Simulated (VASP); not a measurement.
# CuPt (R-3m) in VASP: notebook

The runs below take CuPt through relaxation of shape and atoms at fixed volume, with PBEsol.

All numbers are computed with VASP 6.6.1; they aren't measurements. Logs are shortened: lines on timing, memory, paths and dates and some standing lists are left out, and cuts for length are marked.

## (1) The cell of the first run

It takes space group R-3m (No. 166, trigonal). Conventional cell: a = 2.785 Å, b = 2.785 Å, c = 13.166 Å, α = 90.00°, β = 90.00°, γ = 120.00°. Within 3.6 Å of Cu (site symmetry -3m) lie 6 Pt at 2.72 Å and 6 Cu at 2.79 Å. Within 3.6 Å of Pt (site symmetry -3m) lie 6 Cu at 2.72 Å and 6 Pt at 2.79 Å.

## (2) Relaxation of shape and atoms at fixed volume, PBEsol (volume scaled by 1.10)

INCAR

```
ALGO     = Fast           # electronic algorithm
EDIFF    = 1E-6           # SCF threshold, eV
EDIFFG   = -0.01          # ionic threshold
ENCUT    = 600            # plane-wave cutoff, eV
GGA      = PS             # functional
IBRION   = 2              # ionic algorithm
ISIF     = 4              # what is computed and relaxed
ISMEAR   = 0              # smearing method
LASPH    = T              # aspherical terms in the spheres
LCHARG   = F              # write CHGCAR
LREAL    = F              # projectors in reciprocal space
LWAVE    = F              # write WAVECAR
NELM     = 100            # most SCF steps
NSW      = 50             # ionic steps
PREC     = Accurate       # precision mode
SIGMA    = 0.1            # smearing width, eV
```

KPOINTS

```
k-points
0
Gamma
  18 18 18
```

POSCAR

```
CuPt
1.0
    1.3927054126      0.8040788449      4.3886589381
   -1.3927054126      0.8040788449      4.3886589381
    0.0000000000     -1.6081576897      4.3886589381
Cu Pt
1 1
Direct
    0.0000000000      0.0000000000      0.0000000000
    0.5000000000      0.5000000000      0.5000000000
```

Potentials or basis: VASP PAW PBE potentials, release 64 (Cu, Pt).

Command:

```console
cat potpaw_PBE.64/Cu/POTCAR potpaw_PBE.64/Pt/POTCAR > POTCAR
mpirun -np 1 vasp_std > vasp.out
```

OUTCAR:

```text
EDIFF = 1E-6
   EDIFFG = -0.01
   ENCUT = 600
   GGA = PS
   IBRION = 2
   ISIF = 4
   ISMEAR = 0
   LASPH = T
   LREAL = F
   NELM = 100
   NSW = 50
   PREC = Accurate

 ion  position               nearest neighbor table
   1  0.000  0.000  0.000-   2 2.72   2 2.72   2 2.72   2 2.72   2 2.72   2 2.72
   2  0.500  0.500  0.500-   1 2.72   1 2.72   1 2.72   1 2.72   1 2.72   1 2.72

  LATTYP: Found a trigonal (rhomboedric) cell.
 ALAT       =     4.6740237943
 COS(alpha) =     0.8224311898

  Lattice vectors:

 A1 = (   1.3927054126,   0.8040788449,   4.3886589381)
 A2 = (  -1.3927054126,   0.8040788449,   4.3886589381)
 A3 = (   0.0000000000,  -1.6081576897,   4.3886589381)

Analysis of symmetry for initial positions (statically):
=====================================================================
 Subroutine PRICEL returns:
 Original cell was already a primitive cell.

 Routine SETGRP: Setting up the symmetry group for a
 trigonal (rhombohedral) supercell.

 Subroutine GETGRP returns: Found 12 space group operations
 (whereof 12 operations were pure point group operations)
 out of a pool of 12 trial point group operations.

The static configuration has the point symmetry D_3d.

Analysis of symmetry for dynamics (positions and initial velocities):
=====================================================================
 Subroutine PRICEL returns:
 Original cell was already a primitive cell.

 Routine SETGRP: Setting up the symmetry group for a
 trigonal (rhombohedral) supercell.

 Subroutine GETGRP returns: Found 12 space group operations
 (whereof 12 operations were pure point group operations)
 out of a pool of 12 trial point group operations.

The dynamic configuration has the point symmetry D_3d.

 Subroutine INISYM returns: Found 12 space group operations
 (whereof 12 operations are pure point group operations),
 and found     1 'primitive' translations

----------------------------------------------------------------------------------------

                                     Primitive cell

  volume of cell :      29.4877

  direct lattice vectors                    reciprocal lattice vectors
     1.392705413  0.804078845  4.388658938     0.359013468  0.207276522  0.075953347
    -1.392705413  0.804078845  4.388658938    -0.359013468  0.207276522  0.075953347
     0.000000000 -1.608157690  4.388658938     0.000000000 -0.414553045  0.075953347

  length of vectors
     4.674023794  4.674023794  4.674023794     0.421453601  0.421453601  0.421453601

  position of ions in fractional coordinates (direct lattice)
     0.000000000  0.000000000  0.000000000
     0.500000000  0.500000000  0.500000000

  ion indices of the primitive-cell ions
   primitive index   ion index
                 1           1
                 2           2

----------------------------------------------------------------------------------------

 KPOINTS: k-points

Automatic generation of k-mesh.
 Grid dimensions read from file:
 generate k-points for:   18   18   18

 Generating k-lattice:

  Cartesian coordinates                     Fractional coordinates (reciprocal lattice)
     0.019945193  0.011515362  0.004219630     0.055555556 -0.000000000 -0.000000000
    -0.019945193  0.011515362  0.004219630    -0.000000000  0.055555556 -0.000000000
     0.000000000 -0.023030725  0.004219630     0.000000000  0.000000000  0.055555556

  Length of vectors
     0.023414089  0.023414089  0.023414089

  Shift w.r.t. Gamma in fractional coordinates (k-lattice)
     0.000000000  0.000000000  0.000000000

 Subroutine IBZKPT returns following result:
 ===========================================

 Found    580 irreducible k-points:

 Following reciprocal coordinates:
            Coordinates               Weight
  0.000000  0.000000  0.000000      1.000000
  0.055556  0.000000  0.000000      6.000000
  0.111111  0.000000  0.000000      6.000000
  0.166667  0.000000  0.000000      6.000000
  0.222222  0.000000  0.000000      6.000000
  0.277778 -0.000000  0.000000      6.000000
[... 16 lines left out ...]
 -0.277778  0.055556  0.000000     12.000000
 -0.222222  0.055556  0.000000     12.000000
 [... further k-points ...]
   k-points           NKPTS =    580   k-points in BZ     NKDIM =    580   number of bands    NBANDS=     14
   number of dos      NEDOS =    301   number of ions     NIONS =      2
   total plane-waves  NPLWV =  64000
   dimension x,y,z NGX =    40 NGY =   40 NGZ =   40
   dimension x,y,z NGXF=    80 NGYF=   80 NGZF=   80
   ions per type =               1   1
   NGX,Y,Z   is equivalent  to a cutoff of  14.23, 14.23, 14.23 a.u.
   NGXF,Y,Z  is equivalent  to a cutoff of  28.45, 28.45, 28.45 a.u.
 SYSTEM =  unknown system
   PREC   = accura    normal or accurate (medium, high low for compatibility)
   ISTART =      0    job   : 0-new  1-cont  2-samecut
   ICHARG =      2    charge: 1-file 2-atom 10-const
   ISPIN  =      1    spin polarized calculation?
   LNONCOLLINEAR =      F non collinear calculations
   LSORBIT =      F    spin-orbit coupling
   LASPH  =      T    aspherical Exc in radial PAW
   ENCUT  =  600.0 eV  44.10 Ry    6.64 a.u.   9.34  9.34  9.34*2*pi/ulx,y,z
   NELM   =    100;   NELMIN=  2; NELMDL= -5     # of ELM steps
   EDIFF  = 0.1E-05   stopping-criterion for ELM
   LREAL  =      F    real-space projection
   EDIFFG = -.1E-01   stopping-criterion for IOM
   NSW    =     50    number of steps for IOM
   IBRION =      2    ionic relax: 0-MD 1-quasi-New 2-CG
   NFREE  =      1    steps in history (QN), initial steepest desc. (CG)
   ISIF   =      4    stress and relaxation
   ISYM   =      2    0-nonsym 1-usesym 2-fastsym
   POTIM  = 0.5000    time-step for ionic-motion
   TEBEG  =    0.0;   TEEND  =   0.0 temperature during run
   PSTRESS=    0.0 pullay stress
   NELECT =      21.0000    total number of electrons
   NUPDOWN=      -1.0000    fix difference up-down
   EMIN   =  10.00;   EMAX   =-10.00  energy-range for DOS
   EFERMI =   0.00;   METHOD = LEGACY
   ISMEAR =     0;   SIGMA  =   0.10  broadening in eV -4-tet -1-fermi 0-gaus
   EFERMI_NEDOS =   21; number of points for ismear=-14 and -15
   IALGO  =     68    algorithm
   IMIX   =      4    mixing-type and parameters
     AMIX     =   0.40;   BMIX     =  1.00
     AMIX_MAG =   1.60;   BMIX_MAG =  1.00
  volume/ion in A,a.u.               =      14.74        99.50
  Fermi-wavevector in a.u.,A,eV,Ry     =   1.461956  2.762696 29.079936  2.137315
  Thomas-Fermi vector in A             =   2.578226
   LORBIT       =      0    0 simple, 1 ext, 2 COOP (PROOUT), +10 PAW based schemes
   GGA     = PS    functional components
   LHFCALC =     F    Hartree Fock is set to
   AEXX    =    0.0000 exact exchange contribution
   IVDW    =     0    specifies the selected vdW correction
   LEPSILON=     F    determine dielectric tensor
   LRPA    =     F    only Hartree local field effects (RPA)
 conjugate gradient relaxation of ions
 non-spin polarized calculation
 RMM-DIIS sequential band-by-band and
 Gauss-broadening in eV      SIGMA  =   0.10
  energy-cutoff  :      600.00
  volume of cell :       29.49
 maximum number of plane-waves:      1007
 NGX is ok and might be reduce to    40
   NGX = 19   NGY = 19   NGZ = 19

--------------------------------------- Ionic step        1  -------------------------------------------

 number of electron      21.0000004 magnetization

 Free energy of the ion-electron system (eV)
  ---------------------------------------------------
  ext. energy  EPLUGINS =         0.00000000
  ---------------------------------------------------
  free energy    TOTEN  =       -11.43133479 eV

  energy without entropy =      -11.42389716  energy(sigma->0) =      -11.42761597

------------------------ aborting loop because EDIFF is reached ----------------------------------------

  FORCE on cell =-STRESS in cart. coord.  units (eV):
  Direction    XX          YY          ZZ          XY          YZ          ZX
  --------------------------------------------------------------------------------------
  -------------------------------------------------------------------------------------
  Total       -3.1636303     -3.1636303     -3.0335011      0.0000000     -0.0000000     -0.0000000
  in kB     -171.8918682   -171.8918682   -164.8214597      0.0000000     -0.0000000     -0.0000000
  external PRESSURE =    -169.5350654 kB  Pullay stress =       0.0000000 kB

 VOLUME and BASIS-vectors are now :
 -----------------------------------------------------------------------------
  energy-cutoff  :      600.00
  volume of cell :       29.49
      direct lattice vectors                 reciprocal lattice vectors
     1.392705413  0.804078845  4.388658938     0.359013468  0.207276522  0.075953347
    -1.392705413  0.804078845  4.388658938    -0.359013468  0.207276522  0.075953347
     0.000000000 -1.608157690  4.388658938     0.000000000 -0.414553045  0.075953347
[... 37 lines left out ...]
 POSITION                                       TOTAL-FORCE (eV/Angst)
 -----------------------------------------------------------------------------------
      0.00000     -0.00000      0.00000        -0.000000      0.000000     -0.000000
     -0.00000      0.00000      6.59677         0.000000     -0.000000      0.000000
 -----------------------------------------------------------------------------------
    total drift:                               -0.000000     -0.000000     -0.000000

  FREE ENERGIE OF THE ION-ELECTRON SYSTEM (eV)
  ---------------------------------------------------
  free  energy   TOTEN  =       -11.4315242770 eV

  energy  without entropy=      -11.4240170140  energy(sigma->0) =      -11.42777065

--------------------------------------- Ionic step        3  -------------------------------------------

 number of electron      21.0000003 magnetization

 Free energy of the ion-electron system (eV)
  ---------------------------------------------------
  ext. energy  EPLUGINS =         0.00000000
  ---------------------------------------------------
  free energy    TOTEN  =       -11.43156075 eV

  energy without entropy =      -11.42401599  energy(sigma->0) =      -11.42778837

 E-fermi :   7.9279     XC(G=0): -12.7461

 val. band max:        7.9278925429   @ k =   0.5000   0.3333   0.1111
 cond. band min:       7.9324206777   @ k =   0.5000   0.3333   0.3333
 fundamental gap:      0.0045281348
 Fermi energy:         7.9279030421

 k-point     1 :       0.0000    0.0000    0.0000
  band No.  band energies     occupation
      1      -1.0635      2.00000
      2       2.3028      2.00000
      3       4.6535      2.00000
      4       4.6535      2.00000
      5       5.4874      2.00000
      6       5.4874      2.00000
      7       5.5695      2.00000
      8       6.3593      2.00000
      9       6.3593      2.00000
     10       7.5883      2.00000
     11       7.5883      2.00000
     12       7.9069      1.23363
     13      13.0502      0.00000
     14      23.4036      0.00000

 k-point     2 :       0.0556    0.0000    0.0000
  band No.  band energies     occupation
      1      -0.9573      2.00000
      2       2.3773      2.00000
      3       4.5981      2.00000
      4       4.7256      2.00000
      5       5.4438      2.00000
      6       5.5066      2.00000
      7       5.5875      2.00000
      8       6.3284      2.00000
      9       6.3686      2.00000
     10       6.9454      2.00000
[... 362 lines left out ...]
 k-point    24 :      -0.2222    0.0556    0.0000
  band No.  band energies     occupation
      1       0.8731      2.00000
      2       3.2908      2.00000
      3       4.2001      2.00000
      4       4.3896      2.00000
      5       5.4924      2.00000
      6       5.5452      2.00000
      7       5.7709      2.00000
      8       5.9957      2.00000
      9       6.2310      2.00000
     10       6.8271      2.00000
     11       7.1966      2.00000
     12      11.7557      0.00000
     13      13.9664      0.00000
     14      18.4073      0.00000

 [... further k-points ...]

------------------------ aborting loop because EDIFF is reached ----------------------------------------

  FORCE on cell =-STRESS in cart. coord.  units (eV):
  Direction    XX          YY          ZZ          XY          YZ          ZX
  --------------------------------------------------------------------------------------
  -------------------------------------------------------------------------------------
  Total       -3.1009605     -3.1009605     -3.0939778      0.0000000     -0.0000000      0.0000000
  in kB     -168.4867843   -168.4867843   -168.1073883      0.0000000     -0.0000000      0.0000000
  external PRESSURE =    -168.3603190 kB  Pullay stress =       0.0000000 kB

 VOLUME and BASIS-vectors are now :
 -----------------------------------------------------------------------------
  energy-cutoff  :      600.00
  volume of cell :       29.49
      direct lattice vectors                 reciprocal lattice vectors
     1.390303936  0.802692352  4.403833124     0.359633593  0.207634552  0.075691636
    -1.390303936  0.802692352  4.403833124    -0.359633593  0.207634552  0.075691636
    -0.000000000 -1.605384703  4.403833124     0.000000000 -0.415269104  0.075691636

 POSITION                                       TOTAL-FORCE (eV/Angst)
 -----------------------------------------------------------------------------------
      0.00000     -0.00000      0.00000         0.000000     -0.000000      0.000000
     -0.00000      0.00000      6.60575        -0.000000      0.000000      0.000000
 -----------------------------------------------------------------------------------
    total drift:                               -0.000000     -0.000000     -0.000000

  FREE ENERGIE OF THE ION-ELECTRON SYSTEM (eV)
  ---------------------------------------------------
  free  energy   TOTEN  =       -11.4315607486 eV

  energy  without entropy=      -11.4240159876  energy(sigma->0) =      -11.42778837

 reached required accuracy - stopping structural energy minimisation
```

It took 14 min on 1 thread of Intel Xeon 6975P-C (Granite Rapids), shared host; peak memory 0.56 GiB.

What came out:

| Property | Result |
| --- | --- |
| Free energy | -11.4316 eV |
| Energy gained by relaxing | 0.1 meV/atom |
| Ionic steps | 3 |
| Pressure after relaxing | -16.8 GPa |

The path:
```
step  energy change (eV)  largest force (eV/Å)  pressure (GPa)  volume (Å³)
   1              0.0000                0.0000          -16.95        29.49
   2             -0.0002                0.0000          -16.80        29.49
   3             -0.0002                0.0000          -16.84        29.49
```

Final structure:
```yaml
crystal:
  lattice:
    - [1.39030, 0.80269, 4.40383]
    - [-1.39030, 0.80269, 4.40383]
    - [0.00000, -1.60538, 4.40383]
  atoms:
    - { symbol: Cu, position: [0.00000, 0.00000, 0.00000] }
    - { symbol: Pt, position: [0.50000, 0.50000, 0.50000] }
```

Caveat: the cell differs from its parent crystal (volume scaled by 1.10); the PAW data sets were made with another functional, which shifts forces and pressure a little; spin-orbit coupling is left out, which moves the levels of the heavy elements.

## (3) Relaxation of shape and atoms at fixed volume, PBEsol (volume scaled by 0.94)

INCAR

```
PREC = Accurate
ENCUT = 600
EDIFF = 1E-7
ISMEAR = 0
SIGMA = 0.1
LREAL = False
LASPH = True
NELM = 80
ALGO = Fast
ISIF = 4
LWAVE = False
LCHARG = False
GGA = PS
IBRION = 2
NSW = 50
EDIFFG = -0.01
```

KPOINTS

```
Automatic mesh
0
Gamma
  18 18 18
```

POSCAR

```
CuPt
1.0
    1.3239200131      0.7643655759      4.1501331648
   -1.3239200131      0.7643655759      4.1501331648
    0.0000000000     -1.5287311518      4.1501331648
Cu Pt
1 1
Direct
    0.0000000000      0.0000000000      0.0000000000
    0.5000000000      0.5000000000      0.5000000000
```

Potentials or basis: VASP PAW PBE potentials, release 64 (Cu, Pt).

Command:

```console
cat potpaw_PBE.64/Cu/POTCAR potpaw_PBE.64/Pt/POTCAR > POTCAR
mpirun -np 1 vasp_std > vasp.out
```

Wall time 9 min (1 thread of Intel Xeon 6975P-C (Granite Rapids), shared host); peak memory 0.48 GiB.

The run converged. Its results:

| Property | Result |
| --- | --- |
| Free energy | -11.5038 eV |
| Energy gained by relaxing | 0.0 meV/atom |
| Ionic steps | 2 |
| Pressure after relaxing | 16.8 GPa |

Final structure:
```yaml
crystal:
  lattice:
    - [1.32474, 0.76484, 4.14497]
    - [-1.32474, 0.76484, 4.14497]
    - [0.00000, -1.52968, 4.14497]
  atoms:
    - { symbol: Cu, position: [0.00000, 0.00000, 0.00000] }
    - { symbol: Pt, position: [0.50000, 0.50000, 0.50000] }
```

Levels at points of the mesh, in eV from the Fermi level:
```
           k point  band 7  band 8  band 9  band 10  band 11  band 12  band 13  band 14
(0.00, 0.00, 0.00)   -2.92   -1.94   -1.94    -0.42    -0.35    -0.35     6.39    15.27
(0.50, 0.00, 0.00)   -2.37   -2.14   -1.54     0.61     0.98     3.68     6.68     9.35
(0.50, 0.50, 0.00)   -1.19   -0.99   -0.50    -0.16     0.64     1.70     5.73     9.23
(0.50, 0.50, 0.50)   -2.68   -2.68   -2.12    -2.12    -1.14    -1.14    12.77    15.77
```

Caveat: the cell differs from its parent crystal (volume scaled by 0.94); the PAW data sets were made with another functional, which shifts forces and pressure a little; spin-orbit coupling is left out, which moves the levels of the heavy elements.

(Continued in part 2 of 2.)
